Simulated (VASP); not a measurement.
Input:

```
CELL_PARAMETERS angstrom
      0.00000     2.97918     2.97918
      2.97918     0.00000     2.97918
      2.97918     2.97918     0.00000
ATOMIC_POSITIONS crystal
  Ca 0.00000 0.00000 0.00000
  Se 0.50000 0.50000 0.50000
```

Computed with PW91 GGA, VASP's PBE PAW potentials (set 64) (plane waves; VASP). Settings: 520 eV cut-off, Gaussian smearing of 0.050 eV, potentials Ca_sv Se.

Give the energies of bands 6 to 11 at the high-symmetry points, in eV from the valence-band maximum.

| band | Γ | X | U | L | W |
|---|---|---|---|---|---|
| 6 | 0.00 | -2.46 | -2.20 | -3.20 | -1.93 |
| 7 | 0.00 | -0.91 | -1.99 | -1.16 | -1.93 |
| 8 | 0.00 | -0.91 | -1.08 | -1.16 | -1.63 |
| 9 | 3.24 | 2.07 | 3.28 | 4.50 | 4.37 |
| 10 | 3.69 | 4.96 | 5.57 | 5.39 | 4.37 |
| 11 | 3.69 | 4.97 | 5.63 | 5.42 | 5.16 |

The gap is indirect, 2.07 eV, from the valence maximum at Γ to the conduction minimum at X.

Measured: gap 3.85 eV (computed value off by -1.78 eV), as given by Abedi et al., (2022), arXiv:2211.14644.

The compound is CaSe in the rock salt structure. It was relaxed first.
